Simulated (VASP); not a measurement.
# Te2Ru (Pnnm) in VASP: a series of runs

Te2Ru is run at these levels: r2SCAN; tasks: single point.

Everything below comes from runs of VASP 6.6.1. Logs are shortened: lines on timing, memory, paths and dates and some standing lists are left out, and cuts for length are marked.

**1. The cell of the first run**

It takes space group Pnnm (No. 58, orthorhombic). The conventional cell has a = 5.334 Å, b = 6.441 Å, c = 4.038 Å, α = 90.00°, β = 90.00°, γ = 90.00°. Within 3.5 Å of Te (site symmetry m) lie 3 Ru at 2.64 to 2.65 Å and 2 Te at 2.90 to 3.45 Å. Within 3.5 Å of Ru (site symmetry 2/m) lie 6 Te at 2.64 to 2.65 Å.

**2. Single point, r2SCAN**

Contents of POSCAR:

```
Te2Ru
1.0
    5.3344735534      0.0000000000      0.0000000000
    0.0000000000      6.4414738852      0.0000000000
    0.0000000000      0.0000000000      4.0382463220
Te Ru
4 2
Direct
    0.2196273554      0.3671153756      0.0000000000
    0.7803726446      0.6328846244      0.0000000000
    0.7196273554      0.1328846244      0.5000000000
    0.2803726446      0.8671153756      0.5000000000
    0.0000000000      0.0000000000      0.0000000000
    0.5000000000      0.5000000000      0.5000000000
```

Contents of INCAR.step1:

```
  PREC = Accurate
  ENCUT = 520
  ISMEAR = 0
  SIGMA = 0.02
  LREAL = False
  LASPH = True
  NELM = 100
  NBANDS = 35
  GGA = PE
  ALGO = Normal
  EDIFF = 1E-4
  LWAVE = True
  LCHARG = False
```

Contents of INCAR.step2:

```
  PREC = Accurate
  ENCUT = 520
  EDIFF = 1E-6
  ISMEAR = 0
  SIGMA = 0.02
  LREAL = False
  LASPH = True
  NELM = 100
  ALGO = Normal
  ISIF = 2
  LWAVE = False
  LCHARG = False
  METAGGA = R2SCAN
  LMIXTAU = True
  NBANDS = 35
  ISTART = 1
```

Contents of KPOINTS:

```
Automatic mesh
0
Gamma
  6 4 8
```

Potentials or basis: VASP PAW PBE potentials, release 64 (Te, Ru_pv).

The run is started by

```
> cat potpaw_PBE.64/Te/POTCAR potpaw_PBE.64/Ru_pv/POTCAR > POTCAR
> cp INCAR.step1 INCAR
> mpirun -np 1 vasp_std > vasp.out
> cp INCAR.step2 INCAR
> mpirun -np 1 vasp_std > vasp.out
```

OUTCAR:

```text
PREC = Accurate
   ENCUT = 520
   EDIFF = 1E-6
   ISMEAR = 0
   LREAL = False
   LASPH = True
   NELM = 100
   ISIF = 2
   METAGGA = R2SCAN
   ISTART = 1

 ion  position               nearest neighbor table
   1  0.220  0.367  0.000-   5 2.64   6 2.65   6 2.65   2 2.90   2 3.45   3 3.67   3 3.67   3 3.67
                             3 3.67
   2  0.780  0.633  0.000-   5 2.64   6 2.65   6 2.65   1 2.90   1 3.45   4 3.67   4 3.67   4 3.67
                             4 3.67
   3  0.720  0.133  0.500-   6 2.64   5 2.65   5 2.65   4 2.90   4 3.45   1 3.67   1 3.67   1 3.67
                             1 3.67
   4  0.280  0.867  0.500-   6 2.64   5 2.65   5 2.65   3 2.90   3 3.45   2 3.67   2 3.67   2 3.67
                             2 3.67
   5  0.000  0.000  0.000-   1 2.64   2 2.64   3 2.65   4 2.65   3 2.65   4 2.65
   6  0.500  0.500  0.500-   3 2.64   4 2.64   1 2.65   2 2.65   1 2.65   2 2.65

  LATTYP: Found a simple orthorhombic cell.
 ALAT       =     4.0382463220
 B/A-ratio  =     1.3209876585
 C/A-ratio  =     1.5951166352

  Lattice vectors:

 A1 = (   0.0000000000,   0.0000000000,   4.0382463220)
 A2 = (   5.3344735534,   0.0000000000,   0.0000000000)
 A3 = (   0.0000000000,   6.4414738852,   0.0000000000)

Analysis of symmetry for initial positions (statically):
=====================================================================
 Subroutine PRICEL returns:
 Original cell was already a primitive cell.

 Routine SETGRP: Setting up the symmetry group for a
 simple orthorhombic supercell.

 Subroutine GETGRP returns: Found  8 space group operations
 (whereof  4 operations were pure point group operations)
 out of a pool of  8 trial point group operations.

The static configuration has the point symmetry C_2h.
 The point group associated with its full space group is D_2h.

Analysis of symmetry for dynamics (positions and initial velocities):
=====================================================================
 Subroutine PRICEL returns:
 Original cell was already a primitive cell.

 Routine SETGRP: Setting up the symmetry group for a
 simple orthorhombic supercell.

 Subroutine GETGRP returns: Found  8 space group operations
 (whereof  4 operations were pure point group operations)
 out of a pool of  8 trial point group operations.

The dynamic configuration has the point symmetry C_2h.
 The point group associated with its full space group is D_2h.

 Subroutine INISYM returns: Found  8 space group operations
 (whereof  4 operations are pure point group operations),
 and found     1 'primitive' translations

----------------------------------------------------------------------------------------

                                     Primitive cell

  volume of cell :     138.7617

  direct lattice vectors                    reciprocal lattice vectors
     5.334473553  0.000000000  0.000000000     0.187459923  0.000000000  0.000000000
     0.000000000  6.441473885  0.000000000     0.000000000  0.155243973  0.000000000
     0.000000000  0.000000000  4.038246322     0.000000000  0.000000000  0.247632244

  length of vectors
     5.334473553  6.441473885  4.038246322     0.187459923  0.155243973  0.247632244

  position of ions in fractional coordinates (direct lattice)
     0.219627355  0.367115376  0.000000000
     0.780372645  0.632884624  0.000000000
     0.719627355  0.132884624  0.500000000
     0.280372645  0.867115376  0.500000000
     0.000000000  0.000000000  0.000000000
     0.500000000  0.500000000  0.500000000

  ion indices of the primitive-cell ions
   primitive index   ion index
                 1           1
                 2           2
                 3           3
                 4           4
                 5           5
                 6           6

----------------------------------------------------------------------------------------

 KPOINTS: Automatic mesh

Automatic generation of k-mesh.
 Grid dimensions read from file:
 generate k-points for:    6    4    8

 Generating k-lattice:

  Cartesian coordinates                     Fractional coordinates (reciprocal lattice)
     0.031243320  0.000000000  0.000000000     0.166666667  0.000000000  0.000000000
     0.000000000  0.038810993  0.000000000     0.000000000  0.250000000  0.000000000
     0.000000000  0.000000000  0.030954031     0.000000000  0.000000000  0.125000000

  Length of vectors
     0.031243320  0.038810993  0.030954031

  Shift w.r.t. Gamma in fractional coordinates (k-lattice)
     0.000000000  0.000000000  0.000000000

 Subroutine IBZKPT returns following result:
 ===========================================

 Found     60 irreducible k-points:

 Following reciprocal coordinates:
            Coordinates               Weight
  0.000000  0.000000  0.000000      1.000000
  0.166667  0.000000  0.000000      2.000000
  0.333333  0.000000  0.000000      2.000000
  0.500000  0.000000  0.000000      1.000000
  0.000000  0.250000  0.000000      2.000000
  0.166667  0.250000  0.000000      4.000000
[... 16 lines left out ...]
  0.333333  0.500000  0.125000      4.000000
  0.500000  0.500000  0.125000      2.000000
 [... further k-points ...]
   k-points           NKPTS =     60   k-points in BZ     NKDIM =     60   number of bands    NBANDS=     35
   number of dos      NEDOS =    301   number of ions     NIONS =      6
   total plane-waves  NPLWV =  57600
   dimension x,y,z NGX =    40 NGY =   48 NGZ =   30
   dimension x,y,z NGXF=    80 NGYF=   96 NGZF=   60
   ions per type =               4   2
   NGX,Y,Z   is equivalent  to a cutoff of  12.47, 12.39, 12.35 a.u.
   NGXF,Y,Z  is equivalent  to a cutoff of  24.93, 24.78, 24.70 a.u.
 SYSTEM =  unknown system
   PREC   = accura    normal or accurate (medium, high low for compatibility)
   ISTART =      1    job   : 0-new  1-cont  2-samecut
   ICHARG =      0    charge: 1-file 2-atom 10-const
   ISPIN  =      1    spin polarized calculation?
   LNONCOLLINEAR =      F non collinear calculations
   LSORBIT =      F    spin-orbit coupling
   LASPH  =      T    aspherical Exc in radial PAW
   ENCUT  =  520.0 eV  38.22 Ry    6.18 a.u.   9.92 11.98  7.51*2*pi/ulx,y,z
   NELM   =    100;   NELMIN=  2; NELMDL=  0     # of ELM steps
   EDIFF  = 0.1E-05   stopping-criterion for ELM
   LREAL  =      F    real-space projection
   EDIFFG = 0.1E-04   stopping-criterion for IOM
   NSW    =      0    number of steps for IOM
   IBRION =     -1    ionic relax: 0-MD 1-quasi-New 2-CG
   NFREE  =      0    steps in history (QN), initial steepest desc. (CG)
   ISIF   =      2    stress and relaxation
   ISYM   =      2    0-nonsym 1-usesym 2-fastsym
   POTIM  = 0.5000    time-step for ionic-motion
   TEBEG  =    0.0;   TEEND  =   0.0 temperature during run
   PSTRESS=    0.0 pullay stress
   NELECT =      52.0000    total number of electrons
   NUPDOWN=      -1.0000    fix difference up-down
   EMIN   =  10.00;   EMAX   =-10.00  energy-range for DOS
   EFERMI =   0.00;   METHOD = LEGACY
   ISMEAR =     0;   SIGMA  =   0.02  broadening in eV -4-tet -1-fermi 0-gaus
   EFERMI_NEDOS =   21; number of points for ismear=-14 and -15
   IALGO  =     38    algorithm
   IMIX   =      4    mixing-type and parameters
     AMIX     =   0.40;   BMIX     =  1.00
     AMIX_MAG =   1.60;   BMIX_MAG =  1.00
  volume/ion in A,a.u.               =      23.13       156.07
  Fermi-wavevector in a.u.,A,eV,Ry     =   1.180283  2.230411 18.953833  1.393067
  Thomas-Fermi vector in A             =   2.316578
   LORBIT       =      0    0 simple, 1 ext, 2 COOP (PROOUT), +10 PAW based schemes
   METAGGA = R2SCAN    functional components
   LHFCALC =     F    Hartree Fock is set to
   AEXX    =    0.0000 exact exchange contribution
   IVDW    =     0    specifies the selected vdW correction
   LEPSILON=     F    determine dielectric tensor
   LRPA    =     F    only Hartree local field effects (RPA)
 non-spin polarized calculation
 Gauss-broadening in eV      SIGMA  =   0.02
  energy-cutoff  :      520.00
  volume of cell :      138.76
 maximum number of plane-waves:      3760
 NGX is ok and might be reduce to    40
   NGX = 19   NGY = 23   NGZ = 15

 number of electron      52.0000018 magnetization

 Free energy of the ion-electron system (eV)
  ---------------------------------------------------
  ext. energy  EPLUGINS =         0.00000000
  ---------------------------------------------------
  free energy    TOTEN  =      -154.95028681 eV

  energy without entropy =     -154.95028681  energy(sigma->0) =     -154.95028681

 E-fermi :   9.0506     XC(G=0): -11.4055

 val. band max:        8.9057975844   @ k =   0.3333   0.0000   0.0000
 cond. band min:       9.4344844231   @ k =   0.0000   0.5000   0.5000
 fundamental gap:      0.5286868386
 Fermi energy:         9.0506185235

 k-point     1 :       0.0000    0.0000    0.0000
  band No.  band energies     occupation
      1     -34.8086      2.00000
      2     -34.8062      2.00000
      3     -34.7243      2.00000
      4     -34.7223      2.00000
      5     -34.7058      2.00000
      6     -34.7053      2.00000
[... 27 lines left out ...]
     34      13.7808      0.00000
     35      15.0527      0.00000

 k-point     2 :       0.1667    0.0000    0.0000
  band No.  band energies     occupation
      1     -34.8085      2.00000
      2     -34.8064      2.00000
      3     -34.7242      2.00000
      4     -34.7224      2.00000
      5     -34.7057      2.00000
      6     -34.7054      2.00000
[... 27 lines left out ...]
     34      14.0569      0.00000
     35      14.2701      0.00000

 k-point     3 :       0.3333    0.0000    0.0000
  band No.  band energies     occupation
      1     -34.8080      2.00000
      2     -34.8068      2.00000
      3     -34.7238      2.00000
      4     -34.7227      2.00000
      5     -34.7057      2.00000
      6     -34.7055      2.00000
[... 27 lines left out ...]
     34      13.5788      0.00000
     35      14.4474      0.00000
[... 723 lines left out ...]
 k-point    23 :       0.3333    0.5000    0.1250
  band No.  band energies     occupation
      1     -34.8074      2.00000
      2     -34.8074      2.00000
      3     -34.7249      2.00000
      4     -34.7249      2.00000
      5     -34.7052      2.00000
      6     -34.7052      2.00000
[... 27 lines left out ...]
     34      14.5520      0.00000
     35      15.4334      0.00000

 k-point    24 :       0.5000    0.5000    0.1250
  band No.  band energies     occupation
      1     -34.8074      2.00000
      2     -34.8074      2.00000
      3     -34.7249      2.00000
      4     -34.7249      2.00000
      5     -34.7052      2.00000
      6     -34.7052      2.00000
[... 27 lines left out ...]
     34      14.4262      0.00000
     35      15.2681      0.00000

 [... further k-points ...]

------------------------ aborting loop because EDIFF is reached ----------------------------------------

  FORCE on cell =-STRESS in cart. coord.  units (eV):
  Direction    XX          YY          ZZ          XY          YZ          ZX
  --------------------------------------------------------------------------------------
  -------------------------------------------------------------------------------------
  Total       -0.0653170     -0.0930429     -0.0601371     -0.0000000      0.0000000      0.0000000
  in kB       -0.7541668     -1.0742971     -0.6943577     -0.0000000      0.0000000      0.0000000
  external PRESSURE =      -0.8409406 kB  Pullay stress =       0.0000000 kB

 VOLUME and BASIS-vectors are now :
 -----------------------------------------------------------------------------
  energy-cutoff  :      520.00
  volume of cell :      138.76
      direct lattice vectors                 reciprocal lattice vectors
     5.334473553  0.000000000  0.000000000     0.187459923  0.000000000  0.000000000
     0.000000000  6.441473885  0.000000000     0.000000000  0.155243973  0.000000000
     0.000000000  0.000000000  4.038246322     0.000000000  0.000000000  0.247632244

 POSITION                                       TOTAL-FORCE (eV/Angst)
 -----------------------------------------------------------------------------------
      1.17160      2.36476      0.00000         0.011250     -0.008223     -0.000000
      4.16288      4.07671      0.00000        -0.011250      0.008223      0.000000
      3.83883      0.85597      2.01912         0.011250      0.008223     -0.000000
      1.49564      5.58550      2.01912        -0.011250     -0.008223      0.000000
      0.00000      0.00000      0.00000         0.000000      0.000000      0.000000
      2.66724      3.22074      2.01912         0.000000      0.000000      0.000000
 -----------------------------------------------------------------------------------
    total drift:                                0.000000      0.000000     -0.000000

  FREE ENERGIE OF THE ION-ELECTRON SYSTEM (eV)
  ---------------------------------------------------
  free  energy   TOTEN  =      -154.9502868126 eV

  energy  without entropy=     -154.9502868126  energy(sigma->0) =     -154.95028681
```

Wall time 6.8 min (1 thread of AMD EPYC 9R45 (Zen 5), shared host); peak memory 0.37 GiB.

Results:

```yaml
Free_energy: -154.9503 eV
Pressure: -0.1 GPa
Largest_force: 0.014 eV/Å
Band_gap_on_the_k_mesh: 0.53 eV (least direct gap 1.28 eV)
```

Forces on the atoms (eV/Å):
```
Te   0.011 -0.008  0.000
Te  -0.011  0.008  0.000
Te   0.011  0.008  0.000
Te  -0.011 -0.008  0.000
Ru   0.000  0.000  0.000
Ru   0.000  0.000  0.000
```

Caveat: the PAW data sets were made with another functional, which shifts forces and pressure a little; spin-orbit coupling is left out, which moves the levels of the heavy elements.

**3. Single point, r2SCAN**

This run uses another cell than the first one, of 22.66 Å³/atom.

Contents of POSCAR:

```
Te2Ru
1.0
    5.2915000000      0.0000000000      0.0000000000
    0.0000000000      6.4043000000      0.0000000000
    0.0000000000      0.0000000000      4.0118000000
Te Ru
4 2
Direct
    0.2181000000      0.3676000000      0.0000000000
    0.7819000000      0.6324000000      0.0000000000
    0.7181000000      0.1324000000      0.5000000000
    0.2819000000      0.8676000000      0.5000000000
    0.0000000000      0.0000000000      0.0000000000
    0.5000000000      0.5000000000      0.5000000000
```

Contents of INCAR.step1:

```
SYSTEM = Te2Ru
PREC = Accurate
ENCUT = 520
ISMEAR = 0
SIGMA = 0.1
LREAL = .False.
LASPH = .True.
NELM = 100
NBANDS = 35
GGA = PE
ALGO = Normal
EDIFF = 1E-4
LWAVE = .True.
LCHARG = .False.
```

Contents of INCAR.step2:

```
SYSTEM = Te2Ru
PREC = Accurate
ENCUT = 520
EDIFF = 1E-6
ISMEAR = 0
SIGMA = 0.1
LREAL = .False.
LASPH = .True.
NELM = 100
ALGO = Normal
ISIF = 2
LWAVE = .False.
LCHARG = .False.
METAGGA = R2SCAN
LMIXTAU = .True.
NBANDS = 35
ISTART = 1
```

Contents of KPOINTS:

```
regular mesh
0
Gamma
  4 4 4
  0 0 0
```

Potentials or basis: VASP PAW PBE potentials, release 64 (Te, Ru_pv).

The run is started by

```
> cat potpaw_PBE.64/Te/POTCAR potpaw_PBE.64/Ru_pv/POTCAR > POTCAR
> cp INCAR.step1 INCAR
> mpirun -np 1 vasp_std > vasp.out
> cp INCAR.step2 INCAR
> mpirun -np 1 vasp_std > vasp.out
```

Wall time 3.2 min (1 thread of AMD EPYC 9R45 (Zen 5), shared host); peak memory 0.27 GiB.

The run converged. Its results:

| Quantity | Value |
| --- | --- |
| Free energy | -154.9236 eV |
| Pressure | 2.3 GPa |
| Largest force | 0.101 eV/Å |
| Band gap on the k mesh | 0.72 eV (least direct gap 1.36 eV) |

Forces on the atoms (eV/Å):
```
Te   0.088 -0.050  0.000
Te  -0.088  0.050  0.000
Te   0.088  0.050  0.000
Te  -0.088 -0.050  0.000
Ru   0.000  0.000  0.000
Ru   0.000  0.000  0.000
```

Levels at points of the mesh, in eV from the valence-band top:
```tsv
k point	band 24	band 25	band 26	band 27	band 28	band 29
(0.00, 0.00, 0.00)	-1.36	-0.72	-0.55	1.21	1.39	2.77
(0.50, 0.00, 0.00)	-1.11	-0.18	-0.18	1.68	1.68	2.38
(0.00, 0.50, 0.00)	-1.20	-0.65	-0.65	1.02	1.02	2.86
(0.50, 0.50, 0.00)	-1.11	-0.73	-0.73	1.36	1.36	2.56
(0.00, 0.00, 0.50)	-1.31	-1.26	-1.26	1.56	1.56	1.97
(0.50, 0.00, 0.50)	-1.24	-1.11	-1.11	1.46	1.46	1.68
(0.00, 0.50, 0.50)	-2.00	-1.24	-1.24	0.72	0.72	2.54
(0.50, 0.50, 0.50)	-1.22	-0.91	-0.91	1.39	1.39	2.38
```

Caveat: the PAW data sets were made with another functional, which shifts forces and pressure a little; spin-orbit coupling is left out, which moves the levels of the heavy elements. A k mesh can miss the band edges.
